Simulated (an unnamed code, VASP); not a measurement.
# Cross-check of MoSe2 between VASP and the unnamed code, part 2 of 2

One calculation is typed for both programs; each brings its own data sets. How far apart do they land? The cell is taken from a series of runs on this material, whose earlier steps may have relaxed, scaled, displaced or heated it; both programs get it as it stands.

VASP 6.6.1 and the unnamed code.

So far: The structure; VASP: zone-centre phonons, LDA.

## Step 2: VASP: zone-centre phonons, LDA (continued)

Level of this step: LDA, no spin polarisation; plane waves and PAW (Mo_sv, Se) (VASP).

Numbers of over 12 decimals in the logs are rounded to 6 here.

From OUTCAR (step 2):

```text
ion  position               nearest neighbor table
   1  0.333  0.667  0.250-   4 2.50   6 2.50   4 2.50   6 2.50   4 2.50   6 2.50
   2  0.667  0.333  0.750-   3 2.50   5 2.50   3 2.50   5 2.50   3 2.50   5 2.50
   3  0.333  0.667  0.623-   2 2.50   2 2.50   2 2.50
   4  0.667  0.333  0.123-   1 2.50   1 2.50   1 2.50
   5  0.333  0.667  0.877-   2 2.50   2 2.50   2 2.50
   6  0.667  0.333  0.377-   1 2.50   1 2.50   1 2.50

  LATTYP: Found a hexagonal cell.
 ALAT       =     3.2509937389
 C/A-ratio  =     4.0222246724

 Subroutine GETGRP returns: Found 24 space group operations
 (whereof 12 operations were pure point group operations)

The static configuration has the point symmetry D_3d.
 The point group associated with its full space group is D_6h.

 Found      7 irreducible k-points:

   k-points           NKPTS =      7   k-points in BZ     NKDIM =      7   number of bands    NBANDS=     32

   dimension x,y,z NGX =    24 NGY =   24 NGZ =   96
   dimension x,y,z NGXF=    48 NGYF=   48 NGZF=  192

   ENCUT  =  500.0 eV  36.75 Ry    6.06 a.u.   5.93  5.93 23.84*2*pi/ulx,y,z

   NELECT =      52.0000    total number of electrons

 k-points in reciprocal lattice and weights: Automatic mesh
   0.00000000  0.00000000  0.00000000       0.028
   0.16666667 -0.00000000  0.00000000       0.167
   0.33333333  0.00000000  0.00000000       0.167
   0.50000000  0.00000000  0.00000000       0.083
   0.16666667  0.16666667  0.00000000       0.167
   0.33333333  0.16666667  0.00000000       0.333
   0.33333333  0.33333333  0.00000000       0.056

 average (electrostatic) potential at core
       1 -75.3124       2 -75.3124       3 -57.9860       4 -57.9860       5 -57.9860
       6 -57.9860

  Total        0.1273623      0.1273623      0.4108681     -0.0000000      0.0000000     -0.0000000
  in kB        1.7049284      1.7049284      5.5000627     -0.0000000      0.0000000     -0.0000000
  external PRESSURE =       2.9699731 kB  Pullay stress =       0.0000000 kB

  energy-cutoff  :      500.00
  volume of cell :      119.69
      direct lattice vectors                 reciprocal lattice vectors
     3.250993739  0.000000000  0.000000000     0.307598255  0.177591935  0.000000000
    -1.625496870  2.815443166  0.000000000     0.000000000  0.355183870  0.000000000
     0.000000000  0.000000000 13.076227226     0.000000000  0.000000000  0.076474658

 POSITION                                       TOTAL-FORCE (eV/Angst)
 -----------------------------------------------------------------------------------
     -0.00000      1.87696      3.26906        -0.000000      0.000000      0.000000
      1.62550      0.93848      9.80717         0.000000     -0.000000      0.000000
     -0.00000      1.87696      8.15261         0.000000     -0.000000     -0.109636
      1.62550      0.93848      1.61450        -0.000000      0.000000     -0.109636
     -0.00000      1.87696     11.46173         0.000000     -0.000000      0.109636
      1.62550      0.93848      4.92362        -0.000000      0.000000      0.109636
 -----------------------------------------------------------------------------------
    total drift:                               -0.000000     -0.000001      0.000000

 Eigenvectors and eigenvalues of the dynamical matrix
 ----------------------------------------------------

   1 f  =   10.806906 THz    67.901790 2PiTHz  360.479567 cm-1    44.693750 meV
             X         Y         Z           dx          dy          dz
     -0.000000  1.876962  3.269057     0.000000   -0.000000   -0.557986
      1.625497  0.938481  9.807170    -0.000000    0.000000    0.557986
     -0.000000  1.876962  8.152612     0.000000   -0.000000   -0.307125
      1.625497  0.938481  1.614498    -0.000000    0.000000    0.307125
     -0.000000  1.876962 11.461729     0.000000    0.000000   -0.307125
      1.625497  0.938481  4.923615    -0.000000    0.000000    0.307125

   2 f  =   10.737450 THz    67.465390 2PiTHz  358.162789 cm-1    44.406506 meV
             X         Y         Z           dx          dy          dz
     -0.000000  1.876962  3.269057    -0.000000    0.000000    0.557658
      1.625497  0.938481  9.807170    -0.000000    0.000000    0.557658
     -0.000000  1.876962  8.152612     0.000000   -0.000000   -0.307423
      1.625497  0.938481  1.614498     0.000000   -0.000000   -0.307423
     -0.000000  1.876962 11.461729     0.000000    0.000000   -0.307423
      1.625497  0.938481  4.923615     0.000000   -0.000000   -0.307423

   3 f  =    8.713323 THz    54.747422 2PiTHz  290.645164 cm-1    36.035391 meV
             X         Y         Z           dx          dy          dz
     -0.000000  1.876962  3.269057     0.173259   -0.530894    0.000000
      1.625497  0.938481  9.807170    -0.173259    0.530894   -0.000000
     -0.000000  1.876962  8.152612     0.095154   -0.291569    0.000000
      1.625497  0.938481  1.614498    -0.095154    0.291569    0.000000
     -0.000000  1.876962 11.461729     0.095154   -0.291569    0.000000
      1.625497  0.938481  4.923615    -0.095154    0.291569   -0.000000

   4 f  =    8.713323 THz    54.747422 2PiTHz  290.645164 cm-1    36.035391 meV
             X         Y         Z           dx          dy          dz
     -0.000000  1.876962  3.269057     0.530894    0.173259    0.000000
      1.625497  0.938481  9.807170    -0.530894   -0.173259   -0.000000
     -0.000000  1.876962  8.152612     0.291569    0.095154    0.000000
      1.625497  0.938481  1.614498    -0.291569   -0.095154    0.000000
     -0.000000  1.876962 11.461729     0.291569    0.095154    0.000000
      1.625497  0.938481  4.923615    -0.291569   -0.095154    0.000000

   5 f  =    8.697179 THz    54.645988 2PiTHz  290.106670 cm-1    35.968627 meV
             X         Y         Z           dx          dy          dz
     -0.000000  1.876962  3.269057     0.173051   -0.530260    0.000000
      1.625497  0.938481  9.807170     0.173051   -0.530260   -0.000000
     -0.000000  1.876962  8.152612    -0.095342    0.292145   -0.000000
      1.625497  0.938481  1.614498    -0.095342    0.292145    0.000000
     -0.000000  1.876962 11.461729    -0.095342    0.292145   -0.000000
      1.625497  0.938481  4.923615    -0.095342    0.292145   -0.000000

   6 f  =    8.697179 THz    54.645988 2PiTHz  290.106670 cm-1    35.968627 meV
             X         Y         Z           dx          dy          dz
     -0.000000  1.876962  3.269057     0.530260    0.173051    0.000000
      1.625497  0.938481  9.807170     0.530260    0.173051    0.000000
     -0.000000  1.876962  8.152612    -0.292145   -0.095342    0.000000
      1.625497  0.938481  1.614498    -0.292145   -0.095342    0.000000
     -0.000000  1.876962 11.461729    -0.292145   -0.095342    0.000000
      1.625497  0.938481  4.923615    -0.292145   -0.095342    0.000000

   7 f  =    7.421815 THz    46.632637 2PiTHz  247.565092 cm-1    30.694146 meV
             X         Y         Z           dx          dy          dz
     -0.000000  1.876962  3.269057     0.000000   -0.000000    0.000000
      1.625497  0.938481  9.807170     0.000000    0.000000    0.000000
     -0.000000  1.876962  8.152612    -0.000000   -0.000000   -0.500000
      1.625497  0.938481  1.614498    -0.000000    0.000000   -0.500000
     -0.000000  1.876962 11.461729    -0.000000    0.000000    0.500000
      1.625497  0.938481  4.923615     0.000000   -0.000000    0.500000

   8 f  =    7.368190 THz    46.295701 2PiTHz  245.776354 cm-1    30.472370 meV
             X         Y         Z           dx          dy          dz
     -0.000000  1.876962  3.269057     0.000000   -0.000000    0.000000
      1.625497  0.938481  9.807170    -0.000000   -0.000000   -0.000000
     -0.000000  1.876962  8.152612     0.000000    0.000000    0.500000
      1.625497  0.938481  1.614498    -0.000000    0.000000   -0.500000
     -0.000000  1.876962 11.461729     0.000000   -0.000000   -0.500000
      1.625497  0.938481  4.923615     0.000000   -0.000000    0.500000

   9 f  =    5.108199 THz    32.095764 2PiTHz  170.391192 cm-1    21.125806 meV
             X         Y         Z           dx          dy          dz
     -0.000000  1.876962  3.269057     0.000000    0.000000    0.000000
      1.625497  0.938481  9.807170    -0.000000    0.000000    0.000000
     -0.000000  1.876962  8.152612     0.155128   -0.475327    0.000000
      1.625497  0.938481  1.614498    -0.155128    0.475327    0.000000
     -0.000000  1.876962 11.461729    -0.155128    0.475327    0.000000
      1.625497  0.938481  4.923615     0.155128   -0.475327   -0.000000

  10 f  =    5.108199 THz    32.095764 2PiTHz  170.391192 cm-1    21.125806 meV
             X         Y         Z           dx          dy          dz
     -0.000000  1.876962  3.269057    -0.000000    0.000000   -0.000000
      1.625497  0.938481  9.807170    -0.000000   -0.000000   -0.000000
     -0.000000  1.876962  8.152612     0.475327    0.155128   -0.000000
      1.625497  0.938481  1.614498    -0.475327   -0.155128   -0.000000
     -0.000000  1.876962 11.461729    -0.475327   -0.155128    0.000000
      1.625497  0.938481  4.923615     0.475327    0.155128   -0.000000

  11 f  =    5.107193 THz    32.089442 2PiTHz  170.357634 cm-1    21.121645 meV
             X         Y         Z           dx          dy          dz
     -0.000000  1.876962  3.269057     0.000000   -0.000000   -0.000000
      1.625497  0.938481  9.807170    -0.000000    0.000000    0.000000
     -0.000000  1.876962  8.152612     0.155126   -0.475327    0.000000
      1.625497  0.938481  1.614498     0.155126   -0.475327   -0.000000
     -0.000000  1.876962 11.461729    -0.155126    0.475327    0.000000
      1.625497  0.938481  4.923615    -0.155126    0.475327    0.000000

  12 f  =    5.107193 THz    32.089442 2PiTHz  170.357634 cm-1    21.121645 meV
             X         Y         Z           dx          dy          dz
     -0.000000  1.876962  3.269057    -0.000000   -0.000000    0.000000
      1.625497  0.938481  9.807170    -0.000000    0.000000   -0.000000
     -0.000000  1.876962  8.152612     0.475327    0.155126   -0.000000
      1.625497  0.938481  1.614498     0.475327    0.155126    0.000000
     -0.000000  1.876962 11.461729    -0.475327   -0.155126    0.000000
      1.625497  0.938481  4.923615    -0.475327   -0.155126    0.000000

  13 f  =    0.895178 THz     5.624572 2PiTHz   29.859939 cm-1     3.702159 meV
             X         Y         Z           dx          dy          dz
     -0.000000  1.876962  3.269057    -0.000000   -0.000000    0.434340
      1.625497  0.938481  9.807170     0.000000   -0.000000   -0.434340
     -0.000000  1.876962  8.152612     0.000000   -0.000000   -0.394556
      1.625497  0.938481  1.614498    -0.000000   -0.000000    0.394556
     -0.000000  1.876962 11.461729     0.000000   -0.000000   -0.394556
      1.625497  0.938481  4.923615    -0.000000   -0.000000    0.394556
    [... 43 further lines ...]
     -0.000000  1.876962 11.461729     0.371830   -0.131544    0.000000
      1.625497  0.938481  4.923615     0.371830   -0.131544    0.000000

 ELASTIC MODULI CONTR FROM IONIC RELAXATION (kBar)
 Direction    XX          YY          ZZ          XY          YZ          ZX
 --------------------------------------------------------------------------------
 XX        -406.2788   -231.0722   -866.8406      0.0000     -0.0000      0.0000
 YY        -231.0722   -406.2788   -866.8406      0.0000      0.0000     -0.0000
 ZZ        -866.8406   -866.8406  -2357.9241      0.0000     -0.0000     -0.0000
 XY           0.0000      0.0000      0.0000    -87.6033      0.0000      0.0000
 YZ          -0.0000      0.0000     -0.0000      0.0000  -1228.6673      0.0000
 ZX           0.0000     -0.0000     -0.0000      0.0000      0.0000  -1024.9374
 --------------------------------------------------------------------------------
```

This run has no spin polarisation, so a moment on Mo, if there is one, isn't seen.

## Step 3: unnamed code: zone-centre phonons, LDA

The unnamed code runs on its PAW soft_1 files.

The same cell, functional (in two slightly different forms) and mesh now go to the unnamed code.

input.yaml reads:

```yaml
crystal:
  lattice:
    - [3.2509937389, 0.0, 0.0]
    - [-1.6254968695, 2.8154431655, 0.0]
    - [0.0, 0.0, 13.0762272263]
  atoms:
    - { symbol: Mo, position: [0.3333333333, 0.6666666667, 0.25] }
    - { symbol: Mo, position: [0.6666666667, 0.3333333333, 0.75] }
    - { symbol: Se, position: [0.3333333333, 0.6666666667, 0.623468197] }
    - { symbol: Se, position: [0.6666666667, 0.3333333333, 0.123468197] }
    - { symbol: Se, position: [0.3333333333, 0.6666666667, 0.876531803] }
    - { symbol: Se, position: [0.6666666667, 0.3333333333, 0.376531803] }
kpoints:
  mp_grid: { grid: [6, 6, 1] }
hamiltonian:
  xc: lda
  pseudopotentials: { kind: paw, paw: { folder: soft_1 }, xc_functional: pbe }
scf:
  occupations: { method: fixed }
output:
  eigenvalues: true
basis:
  ecutwfc: 260.0
phonons:
  method: dfpt
```

Run with:

```console
> dft run input.yaml --threads 4 --pin off --max-ram 8192MiB --backend cpu --events-out ev --progress --plain --runs-dir out
```

The program printed:

```text
Warning: basis.ecutwfc = 260 eV is below the records' recommended 420 eV, and the density's cutoff is lower with it unless basis.ecutrho_ratio is high enough to keep the records' density cutoff: compare with a run at a higher cutoff
Engine: dft, aarch64-unknown-linux-gnu
Pseudopotentials: kind: paw
Pseudopotential: Mo, paw, valence charge 14, recommended cutoff 420 eV (normal), soft_1/Mo.paw
Pseudopotential: Se, paw, valence charge 16, recommended cutoff 420 eV (normal), soft_1/Se.paw
Functional definition: SPW92
  exchange = slater_x
  correlation = pw_c
Crystal: 6 atoms, lattice volume = 119.687 Å³
Basis set: ecut = 260 eV, 1181 PW (Γ), exchange–correlation on 36×36×144 points (8 copies of the dense FFT grid, shifted against one another)
Bands: 56, of which v1, the nominal top of the filled ones, is band 46 counted from 1 (45 counted from 0)
Symmetry: 24 space group operations
k-points: 13 of 36 (irreducible under 2 space group operations, time reversal used)
Non-local potential: Mo, projectors of the file, l = 0: 3, l = 1: 2, l = 2: 2, l = 3: 1
Non-local potential: Se, projectors of the file, l = 0: 2, l = 1: 2, l = 2: 3, l = 3: 1
PAW form: soft (Blöchl's): semilocal exchange-correlation on the pseudo side does not see the compensation charge
PAW frozen core: Mo, regenerated for the run's functional, and the local potential with it (the file was generated under x = pbe(κ = 0.804, μ = 0.219515), c = pbe(β = 0.066725))
PAW frozen core: Se, regenerated for the run's functional, and the local potential with it (the file was generated under x = pbe(κ = 0.804, μ = 0.219515), c = pbe(β = 0.066725))
PAW one-centre angular grid: Mo, 590 points (default); XC on 64 Gauss nodes
PAW one-centre angular grid: Se, 590 points (default); XC on 64 Gauss nodes
Initial density: superposition of atomic densities (chi_scale 0.1, normalization cell, long waves kept (reshape's long-wave potential 0.09 eV rms))
Initial wavefunctions: pseudopotential atomic-orbital guess
Functional: x = slater, c = lda
SCF iter   1: F=—  HF=-31223.190987 eV  |F-HF|=—  |Δ(HF+E_count)|=         —  Δρ=4.27e-2  dr2=5.73e0  ethr=3.10e-3  ⟨swp⟩=4.3  Hψ=2173  notcnv=0  defer=65
preconditioner: auto → Resta (q_TF=auto, 2.611 Å⁻¹)  ε∞=6.2  [insulator: Δε(μ)=0.843 eV  Ē_g=8.924 eV  n_scr=40 (ndim 8)  ℏωp=20.4 eV  f_vac=0.034  ε∞_Penn≈6.2]
SCF iter   2: F=—  HF=-31221.949960 eV  |F-HF|=—  |Δ(HF+E_count)|=    1.24e0  Δρ=2.53e-2  dr2=1.49e0  ethr=3.10e-3  ⟨swp⟩=2.0  Hψ=1033  notcnv=0  defer=72
SCF iter   3: F=—  HF=-31221.548500 eV  |F-HF|=—  |Δ(HF+E_count)|=   4.01e-1  Δρ=1.14e-2  dr2=5.23e-1  ethr=1.62e-3  ⟨swp⟩=2.0  Hψ=1035  notcnv=0  defer=63
SCF iter   4: F=—  HF=-31221.469307 eV  |F-HF|=—  |Δ(HF+E_count)|=   7.92e-2  Δρ=3.46e-3  dr2=1.92e-2  ethr=5.68e-4  ⟨swp⟩=2.0  Hψ=898  notcnv=0  defer=94
SCF iter   5: F=—  HF=-31221.466107 eV  |F-HF|=—  |Δ(HF+E_count)|=   3.20e-3  Δρ=1.20e-3  dr2=3.20e-3  ethr=2.09e-5  ⟨swp⟩=2.7  Hψ=1232  notcnv=0  defer=104
SCF iter   6: F=—  HF=-31221.465661 eV  |F-HF|=—  |Δ(HF+E_count)|=   4.46e-4  Δρ=4.58e-4  dr2=3.48e-4  ethr=3.47e-6  ⟨swp⟩=2.0  Hψ=938  notcnv=0  defer=102
SCF iter   7: F=—  HF=-31221.465730 eV  |F-HF|=—  |Δ(HF+E_count)|=   6.89e-5  Δρ=8.36e-5  dr2=1.71e-5  ethr=3.78e-7  ⟨swp⟩=2.0  Hψ=933  notcnv=0  defer=28
SCF iter   8: F=—  HF=-31221.465724 eV  |F-HF|=—  |Δ(HF+E_count)|=   5.80e-6  Δρ=2.21e-5  dr2=6.65e-7  ethr=1.86e-8  ⟨swp⟩=2.0  Hψ=1243  notcnv=0  defer=28
SCF iter   9: F=—  HF=-31221.465726 eV  |F-HF|=—  |Δ(HF+E_count)|=   2.32e-6  Δρ=3.75e-6  dr2=1.84e-8  ethr=7.22e-10  ⟨swp⟩=2.0  Hψ=874  notcnv=0  defer=28
SCF iter  10: F=—  HF=-31221.465726 eV  |F-HF|=—  |Δ(HF+E_count)|=   9.39e-9  Δρ=7.97e-7  dr2=7.15e-10  ethr=2.00e-11  ⟨swp⟩=2.0  Hψ=867  notcnv=0  defer=28
SCF iter  11: F=-31221.465726 eV  HF=-31221.465726 eV  |F-HF|=3.64e-12  |Δ(HF+E_count)|=  1.60e-10  Δρ=1.66e-7  dr2=3.76e-11  ethr=1.00e-12  ⟨swp⟩=13.1  Hψ=3828  notcnv=0
SCF 1 converged in 11 iterations: F = -31221.465726 eV  dr2 = 3.76e-11
  greatest PAW one-centre occupation: 0.999 electrons in one spin orbital (limit 2), on the Se atom at site 4 (counted from 0), in its partial waves of l = 2
NSCF: frozen V_eff on 7 k-points
NSCF: frozen V_eff on 7 k-points
DFPT response loops at q = (0, 0, 0) (fractional): preconditioner auto → Resta (q_TF=auto, 2.611 Å⁻¹)  ε∞=8.1 (no band partly filled); β = 1.00, the filter's whole step (`scf.mixing.beta` (0.50) is not read by the response loops at its default; to damp them type it under 1.00, their step now; it binds the ground state too); Anderson in place of MSR1; while a model of the screening serves, it and β = 1 on shorter waves in the place of filter and β
SCF converged after 11 iterations
Free energy (F): -31221.465726 eV
Harris-Foulkes:  -31221.465726 eV  (|F-HF|=3.64e-12)
Internal energy: -31221.465726 eV  (E = F + TS)
E sigma→0 (E₀):  -31221.465726 eV
Fermi energy:    11.882986 eV
--- Per-component energies (eV) ---
  E_band       = -1701.218480
  E_kinetic    = 1296.638227
  E_local      = -12931.857628  (includes V_loc(G=0)·N_el)
  E_nonlocal   = -1065.961394
  E_hartree    = 6485.559188
  E_xc         = -692.867888
  E_vxc        = -805.356128  (∫ρ·V_xc dr)
  E_paw        = -14411.138096  (= ΣΔE_a)
  E_vpaw       = -1165.722580  (= ΣTr[D̂ρ^β])
  E_aug_tail   = -0.077483  (compensation charges beyond the density's cutoff)
  E_ewald      = -9911.575722
  E_core_change = 9.815071  (= ΣΔE_core)
  E_smearing   = -0.000000  (= −TS)
  E_closure    = 0.000000  (closes the sum)
  Σ components = -31221.465726   (vs F -31221.465726, Δ=0.00e0)
--- Band table (eV; the first three rows and the last of 13) ---
  k-point 0: bands = [... 42 lower, 10.4384, 10.7538, 10.9805, 11.8830, 14.5481, 14.5481, 14.6063, 14.6063, ... 6 higher]
  k-point 1: bands = [... 42 lower, 10.2861, 10.8006, 11.1281, 11.2930, 13.5478, 13.9290, 14.1171, 14.2165, ... 6 higher]
  k-point 2: bands = [... 42 lower, 10.3605, 10.5351, 10.5916, 10.6532, 13.2501, 13.6132, 13.7673, 13.9968, ... 6 higher]
  k-point 12: bands = [... 42 lower, 9.6395, 9.9776, 11.0680, 11.2077, 13.2535, 13.7726, 14.0027, 14.1678, ... 6 higher]
--- Phonons (Γ-DFPT): 4 representative perturbations + reference (Σ response iterations 23) ---
  ASR residual: 3.263e-5 → 0.000e0 eV/Å²; symmetrization residual: 1.055e-5 eV/Å²
  ASR residual per site (eV/Å²): 2.92e-5 2.92e-5 3.26e-5 3.26e-5 3.26e-5 3.26e-5
  Γ frequencies (cm⁻¹): 0.00 0.00 0.00 15.75 15.75 18.55 168.44 168.44 168.59 168.59 243.29 244.75 287.36 287.36 287.64 287.64 354.46 355.96
  non-analytic LO–TO correction: not included (Born effective charges unavailable; polar crystals: no LO–TO splitting at Γ)
```

Run time: 6.1 s. Hardware: 4 threads of Arm Neoverse V2, shared host; peak memory 0.68 GiB.

In the SCF lines HF is the Harris–Foulkes energy and dr2 the Hartree energy of the density residual, in eV; the loop may stop once dr2 is under the threshold and the program's other checks hold. Hψ counts applications of the Hamiltonian.

## Step 4: Comparison

Known differences besides the potentials themselves: fixed occupations in the unnamed code, narrow Gaussian smearing in VASP; the data sets hold 92 valence electrons in the unnamed code (on its PAW soft_1 files) and 52 in VASP; the cutoff is 260 eV in the unnamed code and 500 eV in VASP; VASP's log shows a relativistic correction to its local exchange, the unnamed code's none; the unnamed code's log warns that its cutoff lies below the recommended one. Total energies have different zeros and are not compared.

The two programs side by side:

```tsv
quantity	unnamed code	VASP	difference
optical mode 1 to 2 (cm⁻¹)	15.8	21.9	-6.2
optical mode 3 (cm⁻¹)	18.6	29.9	-11.3
optical mode 4 to 5 (cm⁻¹)	168.4	170.4	-1.13 %
optical mode 6 to 7 (cm⁻¹)	168.6	170.4	-1.06 %
optical mode 8 (cm⁻¹)	243.3	245.8	-1.01 %
optical mode 9 (cm⁻¹)	244.8	247.6	-1.14 %
optical mode 10 to 11 (cm⁻¹)	287.4	290.1	-0.95 %
optical mode 12 to 13 (cm⁻¹)	287.6	290.6	-1.03 %
optical mode 14 (cm⁻¹)	354.5	358.2	-1.03 %
optical mode 15 (cm⁻¹)	356.0	360.5	-1.25 %
```

Modes are paired by rising frequency, not by their patterns, so a pair may set unlike modes beside each other; they are those without the splitting of longitudinal modes.

## Step 5: Summary of results

```
r.m.s. difference of the optical zone-centre modes, each program's sorted by frequency (zone-centre phonons, LDA) : 4.5 cm⁻¹
difference in optical mode 15 (zone-centre phonons, LDA)                                                          : -1.3 %
```

What this shows: The r.m.s. difference of the optical zone-centre modes, each program's sorted by frequency is 4.5 cm⁻¹ (zone-centre phonons, LDA). The data sets hold unlike numbers of valence electrons (92 in the unnamed code and 52 in VASP), so part of the differences may come from the potentials. Among the rows given in per cent, the largest difference of the zone-centre phonons, LDA pair is in optical mode 15, -1.3 %. What causes the difference of the zone-centre phonons, LDA pair stays open here; the unnamed code's own log doubts the convergence of this run. 1 further pair of this series is not shown here. Such differences can come from data sets, numerical settings and the points named under the comparisons, not from the functional's error against experiment.

[Lines on the potential files, build, host, timing and source positions are cut from VASP's logs without a mark.]

[Logs are printed without paths, hosts, clocks, repeated set-up lines and the standing remarks that a program may print on its own settings, such as how far it seeks lower states.]

[Hosts, paths, dates, database ids (printed as entryN), source tags and the programs' standing remarks are cut or masked in the printed files.]

[VASP runs that did not converge can be left out without a line of their own.]
